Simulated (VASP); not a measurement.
# The (0 0 1) face of Li4Ge2B in VASP

Wanted: how the (0 0 1) face of Li4Ge2B relaxes, and what it costs to take an electron out. The start is a cell from a database of measured crystal structures.

Method: PBE; plane waves and PAW (Ge, Li, B), in VASP 6.6.1.

This is a report of a sequence of runs, with most program output left out.

**1. The starting structure**

The cell holds 14 atoms: 4 Ge, 8 Li and 2 B. Its edges and angles: a = 4.460 Å, b = 4.460 Å, c = 26.283 Å, α = 90.0°, β = 90.0°, γ = 120.0°. It derives from Li4Ge2B. The (0 0 1) slab of Li4Ge2B, cut from the database cell. Vacuum lies along c.

As a file:

```
Ge Li B
1.0
     4.46030    0.00000    0.00000
    -2.23015    3.86274    0.00000
     0.00000    0.00000   26.28280
Ge Li B
4 8 2
Direct
  0.33333 0.66667 0.28536
  0.33333 0.66667 0.38329
  0.00000 0.00000 0.51770
  0.00000 0.00000 0.61563
  0.00000 0.00000 0.31302
  0.66667 0.33333 0.33897
  0.00000 0.00000 0.42426
  0.66667 0.33333 0.45098
  0.66667 0.33333 0.54536
  0.33333 0.66667 0.57131
  0.66667 0.33333 0.65660
  0.33333 0.66667 0.68332
  0.33333 0.66667 0.48230
  0.00000 0.00000 0.71464
```

**2. Relaxing the slab**

The free atoms relax, while those held by selective dynamics keep their cut positions.

Contents of INCAR:

```
SYSTEM = Li4Ge2B
PREC = Normal
ENCUT = 320
EDIFF = 1E-05
NELM = 120
ISMEAR = 1
SIGMA = 0.2
LREAL = Auto
ALGO = Fast
GGA = PE
NBANDS = 29
LORBIT = 11
LWAVE = .FALSE.
LCHARG = .FALSE.
KPAR = 2
NCORE = 2
IBRION = 2
NSW = 40
ISIF = 2
EDIFFG = -0.03
POTIM = 0.4
MAXMIX = 40
IDIPOL = 3
LDIPOL = .TRUE.
DIPOL = 0.5 0.5 0.499
```

Contents of POSCAR:

```
Li4Ge2B
1.0
    4.4603029841      0.0000000000      0.0000000000
   -2.2301514921      3.8627356929      0.0000000000
    0.0000000000      0.0000000000     26.2828040605
Ge Li B
4 8 2
Selective dynamics
Direct
    0.3333333300      0.6666666700      0.2853576800  F F F
    0.3333333300      0.6666666700      0.3832893600  F F F
    0.0000000000      0.0000000000      0.5176985700  T T T
    0.0000000000      0.0000000000      0.6156302500  T T T
    0.0000000000      0.0000000000      0.3130178600  F F F
    0.6666666700      0.3333333300      0.3389703400  F F F
    0.0000000000      0.0000000000      0.4242626800  F F F
    0.6666666700      0.3333333300      0.4509818800  F F F
    0.6666666700      0.3333333300      0.5453587500  T T T
    0.3333333300      0.6666666700      0.5713112300  T T T
    0.6666666700      0.3333333300      0.6566035700  T T T
    0.3333333300      0.6666666700      0.6833227700  T T T
    0.3333333300      0.6666666700      0.4823014300  F F F
    0.0000000000      0.0000000000      0.7146423200  T T T
```

Contents of KPOINTS:

```
Automatic mesh
0
Gamma
5 5 1
0 0 0
```

Potentials, in the order of the species: Ge, Li and B (PBE family, release 64).

Command:

```console
mpirun -np 4 vasp_std
```

It took 2.6 min on 4 MPI ranks of Intel Xeon Platinum 8375C at 2.90GHz (Ice Lake), shared host; peak memory 0.8 GiB; 11 min of CPU time.

The data set Ge keeps the semicore shell frozen, which is cheaper and a little less accurate. The run keeps the 6 symmetry operations of its start, so it cannot find a distortion of lower symmetry.

Relaxation path (22 of 34):

| step | energy less that of the first step (eV) | largest force (eV/Å) |
| --- | --- | --- |
| 1 | 0.0000 | 1.9353 |
| 3 | -0.7518 | 1.3772 |
| 4 | 4.5120 | 28.8179 |
| 6 | -0.8078 | 1.2982 |
| 7 | -0.8174 | 0.7067 |
| 9 | -0.9073 | 1.0139 |
| 10 | -1.0289 | 1.5415 |
| 12 | -1.1273 | 0.5877 |
| 14 | -1.1817 | 0.3455 |
| 15 | -1.2108 | 0.3165 |
| 17 | -1.2171 | 0.1543 |
| 18 | -1.2226 | 0.1502 |
| 20 | -1.2250 | 0.4241 |
| 21 | -1.2351 | 0.1986 |
| 23 | -1.2399 | 0.1479 |
| 25 | -1.2412 | 0.0477 |
| 26 | -1.2412 | 0.0506 |
| 28 | -1.2432 | 0.1105 |
| 29 | -1.2437 | 0.0718 |
| 31 | -1.2440 | 0.0625 |
| 32 | -1.2440 | 0.0666 |
| 34 | -1.2447 | 0.0285 |

The atoms that moved most (Å):

| atom | dx | dy | dz | length |
| --- | --- | --- | --- | --- |
| B14 | 0.000 | 0.000 | -0.700 | 0.700 |
| Li12 | 0.000 | 0.000 | 0.677 | 0.677 |
| Li10 | 0.000 | 0.000 | 0.213 | 0.213 |
| Li9 | 0.000 | 0.000 | 0.156 | 0.156 |
| Li11 | 0.000 | 0.000 | 0.137 | 0.137 |
| Ge4 | 0.000 | 0.000 | -0.097 | 0.097 |
| Ge3 | 0.000 | 0.000 | -0.089 | 0.089 |

Final coordinates:

```xyz
14
Lattice="4.4603 0.0000 0.0000 -2.2302 3.8627 0.0000 0.0000 0.0000 26.2828" Properties=species:S:1:pos:R:3
Ge    0.0000    2.5752    7.5000
Ge    0.0000    2.5752   10.0739
Ge    0.0000    0.0000   13.5179
Ge    0.0000    0.0000   16.0835
Li    0.0000    0.0000    8.2270
Li    2.2302    1.2876    8.9091
Li    0.0000    0.0000   11.1508
Li    2.2302    1.2876   11.8531
Li    2.2302    1.2876   14.4891
Li    0.0000    2.5752   15.2286
Li    2.2302    1.2876   17.3945
Li    0.0000    2.5752   18.6366
B     0.0000    2.5752   12.6762
B     0.0000    0.0000   18.0826
```

This step gave:

```
electronic cycles                               : 215
electrons                                       : 30
free energy (TOTEN)                             : -43.89 eV
energy at zero smearing                         : -43.88 eV
Fermi energy                                    : -0.717 eV
labelled metallic, from the levels on this mesh : yes
dipole moment                                   : 0, 0, -0.07180 e·Å
```

The run ended after 34 ionic steps, 1.245 eV below its first step, once the forces on the free atoms met EDIFFG = -0.03.

Only the dipole across the slab is computed (IDIPOL = 3); zeros along the plane are no results.

VASP counts the dipole in electrons times Å, so a positive number points the physical dipole along −c.

**3. Vacuum level and density of states**

A static run writes the electrostatic potential without exchange and correlation (LVHAR), which is flat in the vacuum and gives the level to count from. The dipole correction cancels the field that unlike faces would set up across the vacuum.

Contents of INCAR:

```
SYSTEM = Li4Ge2B
PREC = Normal
ENCUT = 320
EDIFF = 1E-06
NELM = 120
ISMEAR = 1
SIGMA = 0.2
LREAL = Auto
ALGO = Fast
GGA = PE
NBANDS = 47
LORBIT = 11
LWAVE = .TRUE.
LCHARG = .TRUE.
IDIPOL = 3
LDIPOL = .TRUE.
DIPOL = 0.5 0.5 0.5
LVHAR = .TRUE.
LVACPOTAV = .TRUE.
LELF = .TRUE.
NEDOS = 1500
```

Contents of POSCAR:

```
Li4Ge2B
1.0
    4.4603029841      0.0000000000      0.0000000000
   -2.2301514921      3.8627356929      0.0000000000
    0.0000000000      0.0000000000     26.2828040605
Ge Li B
4 8 2
Direct
    0.3333333300      0.6666666700      0.2853576800
    0.3333333300      0.6666666700      0.3832893600
    0.0000000000      0.0000000000      0.5143260441
    0.0000000000      0.0000000000      0.6119391037
    0.0000000000      0.0000000000      0.3130178600
    0.6666666700      0.3333333300      0.3389703400
    0.0000000000      0.0000000000      0.4242626800
    0.6666666700      0.3333333300      0.4509818800
    0.6666666700      0.3333333300      0.5512761094
    0.3333333300      0.6666666700      0.5794140665
    0.6666666700      0.3333333300      0.6618222446
    0.3333333300      0.6666666700      0.7090779737
    0.3333333300      0.6666666700      0.4823014300
    0.0000000000      0.0000000000      0.6880022576
```

KPOINTS is that of step 2.

Command:

```console
mpirun -np 4 vasp_std
```

Elapsed: 22 s, on 4 MPI ranks; peak memory 0.59 GiB; 82 s of CPU time.

This step gave:

```yaml
electronic_cycles: 25
fermi_energy: -0.7134 eV
dos_at_the_fermi_level: 6.794 states/eV/cell
dipole_moment: 0, 0, -0.07203 e·Å
vacuum_levels: 2.863, 3.618 eV
work_functions_of_the_upper_and_lower_face: 3.576, 4.331 eV
```

The density of states has structure finer than the step of the table below, so its rows give means over 0.5 eV, whole bins alone (the curve runs from -12.0 to 7.99 eV). Peaks (eV: height): total -1.74: 10.3, 5.34: 13.5, 6.62: 12.0, 7.06: 11.4; Ge s -9.96: 2.23, -9.16: 2.74, -7.11: 2.86, -5.67: 1.69; Ge p -2.38: 1.44, -1.74: 2.30, -1.07: 1.87, -0.58: 1.52; Li p 4.34: 1.49, 5.38: 1.77, 6.41: 1.68, 7.06: 1.39; B s -8.43: 0.391, -7.11: 0.648, -5.63: 1.24, -4.86: 0.888.

The density of states by energy, zero at the Fermi level; means over each step; values in states/eV/cell:

| energy (eV) | total | Ge s | Ge p | Li p | B s | B p |
| --- | --- | --- | --- | --- | --- | --- |
| -11.5 | 0 | 0 | 0 | 0 | 0 | 0 |
| -11.0 | -0.0118 | -0.00549 | -4.5e-5 | -2.6e-5 | -6.4e-4 | -5.8e-5 |
| -10.5 | 0.945 | 0.440 | 0.00562 | 0.00545 | 0.0518 | 0.00608 |
| -10.0 | 2.88 | 1.50 | 0.0223 | 0.0442 | 0.119 | 0.0344 |
| -9.5 | 1.73 | 0.880 | 0.0289 | 0.0160 | 0.0468 | 0.0102 |
| -9.0 | 3.38 | 1.68 | 0.0780 | 0.0546 | 0.148 | 0.0226 |
| -8.5 | 2.36 | 0.939 | 0.102 | 0.0374 | 0.268 | 0.0535 |
| -8.0 | 0.716 | 0.302 | 0.0343 | 0.0117 | 0.0754 | 0.0204 |
| -7.5 | 0.446 | 0.158 | 0.0241 | 0.00781 | 0.0486 | 0.00302 |
| -7.0 | 3.61 | 1.42 | 0.194 | 0.0580 | 0.320 | 0.0334 |
| -6.5 | -0.0612 | -0.0246 | -0.00327 | -8.8e-4 | -0.00519 | -5.8e-4 |
| -6.0 | 0.788 | 0.223 | 0.0590 | 0.0114 | 0.113 | 0.00965 |
| -5.5 | 3.22 | 0.705 | 0.329 | 0.0549 | 0.566 | 0.0244 |
| -5.0 | 2.44 | 0.250 | 0.421 | 0.0671 | 0.399 | 0.0568 |
| -4.5 | 0.522 | 0.0697 | 0.0723 | 0.0123 | 0.0894 | 0.0124 |
| -4.0 | 1.78 | 0.171 | 0.240 | 0.0503 | 0.174 | 0.0882 |
| -3.5 | 2.67 | 0.0636 | 0.482 | 0.104 | 0.0591 | 0.142 |
| -3.0 | 5.10 | 0.166 | 1.000 | 0.225 | 0.0691 | 0.290 |
| -2.5 | 4.99 | 0.121 | 1.00 | 0.279 | 0.0810 | 0.373 |
| -2.0 | 5.87 | 0.0942 | 1.28 | 0.311 | 0.0930 | 0.493 |
| -1.5 | 5.28 | 0.111 | 1.24 | 0.272 | 0.129 | 0.438 |
| -1.0 | 3.97 | 0.0259 | 0.965 | 0.287 | 0.0116 | 0.240 |
| -0.5 | 4.99 | 0.131 | 0.858 | 0.288 | 0.170 | 0.434 |
| 0.0 | 5.18 | 0.145 | 0.866 | 0.343 | 0.142 | 0.463 |
| 0.5 | 3.57 | 0.0777 | 0.684 | 0.284 | 0.0517 | 0.334 |
| 1.0 | 6.58 | 0.270 | 0.967 | 0.432 | 0.0341 | 1.03 |
| 1.5 | 3.71 | 0.125 | 0.697 | 0.207 | 0.0595 | 0.454 |
| 2.0 | 4.99 | 0.121 | 0.882 | 0.325 | 0.102 | 0.430 |
| 2.5 | 4.95 | 0.222 | 0.418 | 0.499 | 0.0359 | 0.363 |
| 3.0 | 2.83 | 0.0712 | 0.210 | 0.361 | 0.0158 | 0.179 |
| 3.5 | 6.24 | 0.172 | 0.598 | 0.603 | 0.0908 | 0.501 |
| 4.0 | 8.68 | 0.215 | 0.765 | 0.906 | 0.103 | 0.372 |
| 4.5 | 9.04 | 0.173 | 0.800 | 1.02 | 0.0991 | 0.301 |
| 5.0 | 7.09 | 0.126 | 0.411 | 0.703 | 0.112 | 0.341 |
| 5.5 | 10.8 | 0.126 | 0.633 | 1.37 | 0.0873 | 0.577 |
| 6.0 | 7.82 | 0.0951 | 0.536 | 0.868 | 0.0587 | 0.382 |
| 6.5 | 10.9 | 0.117 | 0.823 | 1.46 | 0.0873 | 0.532 |
| 7.0 | 9.79 | 0.0994 | 0.804 | 1.04 | 0.0279 | 0.317 |
| 7.5 | 7.96 | 0.105 | 0.859 | 0.764 | 0.0483 | 0.255 |

Zero at the Fermi level. Table of planar average of the electrostatic potential by height:

| height (Å) | planar average of the electrostatic potential (eV) |
| --- | --- |
| 0.0 | 3.95 |
| 0.5 | 4.33 |
| 1.0 | 4.33 |
| 1.5 | 4.33 |
| 2.0 | 4.33 |
| 2.5 | 4.33 |
| 3.0 | 4.33 |
| 3.5 | 4.33 |
| 4.0 | 4.33 |
| 4.5 | 4.32 |
| 5.0 | 4.30 |
| 5.5 | 4.22 |
| 6.0 | 3.89 |
| 6.5 | 2.67 |
| 7.0 | -1.35 |
| 7.5 | -3.06 |
| 8.0 | -4.82 |
| 8.5 | -2.61 |
| 9.0 | -1.53 |
| 9.5 | -2.77 |
| 10.0 | -2.97 |
| 10.5 | -3.53 |
| 11.0 | -2.09 |
| 11.5 | -2.00 |
| 12.0 | -2.10 |
| 12.5 | -2.95 |
| 13.0 | -5.25 |
| 13.5 | -3.76 |
| 14.0 | -4.32 |
| 14.5 | -2.61 |
| 15.0 | -2.63 |
| 15.5 | -4.44 |
| 16.0 | -3.59 |
| 16.5 | -2.86 |
| 17.0 | -0.492 |
| 17.5 | -1.67 |
| 18.0 | -2.61 |
| 18.5 | -2.42 |
| 19.0 | 0.788 |
| 19.5 | 2.68 |
| 20.0 | 3.30 |
| 20.5 | 3.49 |
| 21.0 | 3.55 |
| 21.5 | 3.57 |
| 22.0 | 3.57 |
| 22.5 | 3.58 |
| 23.0 | 3.58 |
| 23.5 | 3.58 |
| 24.0 | 3.58 |
| 24.5 | 3.58 |
| 25.0 | 3.58 |
| 25.5 | 3.58 |
| 26.0 | 3.64 |

Density of states in the PAW spheres, an atom over height of the layer and energy from the Fermi level.

Ten even steps from '0' (-0.01 states/eV) to '9' (0.99 states/eV), each cell a mean:
```
30010011001020
50020022101030
30010022101030
30020011001010
41130001002020
30040023004040
30040022005040
20030033003020
10030022002010
10140012003010
00010011002000
00000012000000
00000011000000
00000002002030
00000002002020
20020021001010
30030031001010
00000000000000
00000000000000
90050032000000
20010010000000
00000000000000
```
Columns: height of the layer (Å) from 7.5 to 18.6 (not evenly spaced); rows upwards: energy from the Fermi level (eV) from -7.9 to 0.5.

Force by atom:

| atom | x (eV/Å) | y (eV/Å) | z (eV/Å) | size |
| --- | --- | --- | --- | --- |
| Ge1 | 0.000 | 0.000 | 0.726 | 0.726 |
| Ge2 | 0.000 | 0.000 | 0.347 | 0.347 |
| Ge3 | 0.000 | 0.000 | 0.021 | 0.021 |
| Ge4 | 0.000 | 0.000 | 0.028 | 0.028 |
| Li5 | 0.000 | 0.000 | 0.026 | 0.026 |
| Li6 | 0.000 | 0.000 | 0.009 | 0.009 |
| Li7 | 0.000 | 0.000 | -0.789 | 0.789 |
| Li8 | 0.000 | 0.000 | -0.027 | 0.027 |
| Li9 | 0.000 | 0.000 | 0.020 | 0.020 |
| Li10 | 0.000 | 0.000 | 0.023 | 0.023 |
| Li11 | 0.000 | 0.000 | -0.004 | 0.004 |
| Li12 | 0.000 | 0.000 | -0.008 | 0.008 |
| B13 | 0.000 | 0.000 | -0.370 | 0.370 |
| B14 | 0.000 | 0.000 | -0.001 | 0.001 |

ELF in the ca plane at fractional y = 0.000, with atoms of Ge and Li and B within 0.2 Å of it. It is the smooth field of the valence electrons, not physical close to the nuclei.

Ten even steps from '0' (0.00) to '9' (0.88), each cell a mean:
```
00000001100000121000037998888778778885269986
00000012321111233210026899887678888877799986
00000124565433455542124678876568998767999874
00001246787655567764333455544457776556788753
00001357888755688875334554332334543223455421
00001368998755788875445654322223321112233210
00001367898755788875344554322234432222444321
00001257887655677764334454443356665445677642
00000135676544566653223567765567887667899864
00000013443212334321125789887678998877899975
00000011110000122100037999888778778886579986
00000000000000111000038998788787668984049986
```
Columns run along c (16.0 Å, from fractional 0.16 to 0.77 of the cell), rows up along a (4.5 Å). Atoms in or near the plane, at fractional coordinates: Ge at (0.51, 0.00), Ge at (0.61, 0.00), Li at (0.31, 0.00), Li at (0.42, 0.00), B at (0.69, 0.00).

Valence density in the ca plane at fractional y = 0.000, with atoms of Ge and Li and B within 0.2 Å of it. It is the smooth field of the valence electrons, not physical close to the nuclei.

Values in e/Å³, 7 rows by 16 columns, each cell a mean:
```
0.00 0.00 0.02 0.04 0.04 0.05 0.05 0.06 0.28 0.24 0.33 0.31 0.33 0.52 0.46 0.08
0.00 0.00 0.03 0.08 0.07 0.08 0.08 0.07 0.17 0.27 0.17 0.24 0.25 0.22 0.20 0.04
0.00 0.01 0.06 0.14 0.11 0.14 0.13 0.08 0.13 0.12 0.08 0.09 0.09 0.07 0.07 0.02
0.00 0.01 0.07 0.17 0.13 0.16 0.16 0.09 0.13 0.10 0.06 0.07 0.06 0.05 0.04 0.02
0.00 0.01 0.05 0.12 0.10 0.12 0.12 0.08 0.13 0.15 0.10 0.12 0.12 0.10 0.09 0.03
0.00 0.00 0.03 0.07 0.06 0.07 0.07 0.06 0.21 0.32 0.22 0.29 0.31 0.31 0.28 0.05
0.00 0.00 0.02 0.03 0.03 0.05 0.04 0.06 0.30 0.15 0.35 0.27 0.28 0.56 0.47 0.09
```
Columns run along c (16.0 Å, from fractional 0.16 to 0.77 of the cell), rows up along a (4.5 Å). Atoms in or near the plane, at fractional coordinates: Ge at (0.51, 0.00), Ge at (0.61, 0.00), Li at (0.31, 0.00), Li at (0.42, 0.00), B at (0.69, 0.00).

Electrostatic potential energy in the ca plane at fractional y = 0.000, with atoms of Ge and Li and B within 0.2 Å of it. With pseudopotentials it is smooth inside the atoms' cores, unlike the true potential.

Ten even steps from '0' (-29 eV) to '9' (4 eV), each cell a mean:
```
99999999863137898731367404504750350350414899
99999999986568899865678730026873002675348999
99999999998888999888889876678887667898889999
99999999999999999999999998888998889999999999
99999999988999988899999999998889999999999999
99999999888999888899999999998888999999999999
99999999988999988899999999998888999999999999
99999999999999999999999999998888999999999999
99999999998889999988899988788988888999999999
99999999987778999877788852257886325887678999
99999999874357898753477500105761010462016999
99999999862026888620267307803740691240933899
```
Columns run along c (16.0 Å, from fractional 0.16 to 0.77 of the cell; values clipped at the 3rd and 97th percentile), rows up along a (4.5 Å). Atoms in or near the plane, at fractional coordinates: Ge at (0.51, 0.00), Ge at (0.61, 0.00), Li at (0.31, 0.00), Li at (0.42, 0.00), B at (0.69, 0.00).

The map of layer states is cut here 0.5 eV above the Fermi level, so it leaves out the states above that.

The vacuum level lies 3.58 eV above the Fermi level at the upper face; the two faces differ by 0.75 eV, the step that the slab's dipole of -0.072 e·Å makes.

VASP counts the dipole in electrons times Å, so a positive number points the physical dipole along −c.

The program found no field-free point at its default tolerance, but its printed level agrees with the flat part of the planar average.

On this mesh the fine structure of the density of states is sampling noise, and high empty states may be cut by the number of bands.

**4. Tunnelling image, filled states within 1 eV**

A partial density over this window, at constant height above the top atom, is the Tersoff-Hamann picture of a tunnelling image.

Contents of INCAR:

```
SYSTEM = Li4Ge2B
PREC = Normal
ENCUT = 320
EDIFF = 1E-05
NELM = 120
ISMEAR = 1
SIGMA = 0.2
LREAL = Auto
ALGO = Fast
GGA = PE
NBANDS = 48
LWAVE = .FALSE.
LCHARG = .FALSE.
ISTART = 1
LPARD = .TRUE.
NBMOD = -3
EINT = -1 0
LSEPB = .FALSE.
LSEPK = .FALSE.
```

POSCAR is that of step 3.

KPOINTS is that of step 3.

The run starts from files that an earlier step left in the folder.

Command:

```console
mpirun -np 4 vasp_std
```

It took 3.2 s on 4 MPI ranks.

Local density of states in the window along a and b. Constant height, 2.5 Å above the top atom.

Ten even steps from '_' (0.95 × 1e-4 e/Å³) to '@' (2.56 × 1e-4 e/Å³), each cell a mean:
```
______..::::====++****##%%%%%%%%%%####****++==--::....______
____..::::--==++****########%%######****++++==--::....______
....::--====++****##################****++====--::..........
::----==++++******################****++++====--::::::..::::
--====++++********##############********++++====------------
++++++********##################********++++++==============
******##############################********++++++++++++++**
########################################********************
############################################################
%%%%%%######################%%%%%%%%%%%%%%%%%%%%%%%%%%%%%%%%
%%%%######################%%%%%%%%%%%%%%%%%%%%%%%%%%%%%%%%%%
%%%%########******########%%%%%%%%@@@@@@@@@@@@@@@@@@@@@@%%%%
%%######************######%%%%%%@@@@@@@@@@@@@@@@@@@@@@%%%%%%
##********************####%%%%@@@@@@@@@@@@@@@@@@@@@@@@%%%%##
****++++++++++++++****####%%%%@@@@@@@@@@@@@@@@@@@@%%%%%%####
++++==========++++****####%%%%%%@@@@@@@@@@@@@@@@%%%%####****
====--------====++++**####%%%%%%@@@@@@@@@@@@%%%%%%####**++++
--::::::::::--====++**####%%%%@@@@@@@@@@@@%%%%####****++==--
..........::----==++**####%%%%@@@@@@@@@@%%%%####**++==----::
________..::::--==++**####%%%%%%@@@@%%%%%%##****++==--::....
________..::::====++**####%%%%%%%%%%%%%%##****++==--::..____
________..::--==++****####%%%%%%%%%%####****++==--::..______
```
Columns: along a (fractional) from 0 to 0.975; rows upwards: along b (fractional) from 0 to 0.975.

Partial charge density in the ca plane at fractional y = 0.000, with atoms of Ge and Li and B within 0.2 Å of it. It is the smooth field of the valence electrons, not physical close to the nuclei.

Values in units of 1e-2 Å⁻³, 7 rows by 16 columns, each cell a mean:
```
0.7 0.6 1.1 3.2 1.6 1.1 1.1 2.4 9.5 2.5 0.2 0.0 0.0 0.0 0.0 0.0
1.1 1.1 0.8 2.2 2.0 1.7 2.1 1.7 5.2 2.2 0.3 0.0 0.0 0.0 0.0 0.0
1.8 1.5 1.1 1.9 1.3 1.6 1.1 0.7 2.3 1.5 0.3 0.0 0.0 0.0 0.0 0.0
2.1 1.7 1.4 2.3 1.3 1.5 0.9 0.4 1.8 1.3 0.3 0.0 0.0 0.0 0.0 0.0
1.6 1.4 1.0 1.7 1.4 1.6 1.4 0.9 2.8 1.6 0.3 0.0 0.0 0.0 0.0 0.0
0.9 1.0 0.8 2.7 2.2 1.6 2.2 2.1 7.0 2.4 0.2 0.0 0.0 0.0 0.0 0.0
0.6 0.5 1.2 3.0 1.0 0.8 0.4 2.2 8.4 2.3 0.2 0.0 0.0 0.0 0.0 0.0
```
Columns run along c (16.0 Å, from fractional 0.37 to 0.98 of the cell), rows up along a (4.5 Å). Atoms in or near the plane, at fractional coordinates: Ge at (0.51, 0.00), Ge at (0.61, 0.00), Li at (0.42, 0.00), B at (0.69, 0.00).

Shared out to the nearest atoms, the partial charge density (by size) has 38 % on Li; its largest share on one atom is 16 % (Ge1), and it takes 10 of the 14 atoms to pass 80 %.

Between its 5th and 95th percentile the partial density varies by a factor of 2.2, which sets the contrast of the image.

**5. Putting the energies together**

This step: slab, PBE; plane waves and PAW (VASP 6.6.1).

No new run; the numbers come from the runs before.

**6. Summary of results**

* work function of the slab: 3.58 eV

**Reading.** The slab did not keep its cut structure: B moved by 0.70 Å. What follows belongs to the collapsed or reconstructed slab, not to this face of the crystal. The work function is 3.58 eV at the upper face and 4.33 eV at the lower, which was held as cut. The atom that ends on top (Li) moved outwards by 0.68 Å. The cell in the plane was kept as given and was not relaxed here.

[Lines on the potential files, build, host, timing and source positions are cut from VASP's logs without a mark.]

[Logs are printed without paths, hosts, clocks, repeated set-up lines and the standing remarks that a program may print on its own settings, such as how far it seeks lower states.]

[Hosts, paths, dates, database ids (printed as entryN), source tags and the programs' standing remarks are cut or masked in the printed files.]

[In band tables of VASP the shares of atoms and orbitals are scaled to a sum of 1 inside the atoms' spheres.]

[Runs that stopped without an error message from VASP are left out.]
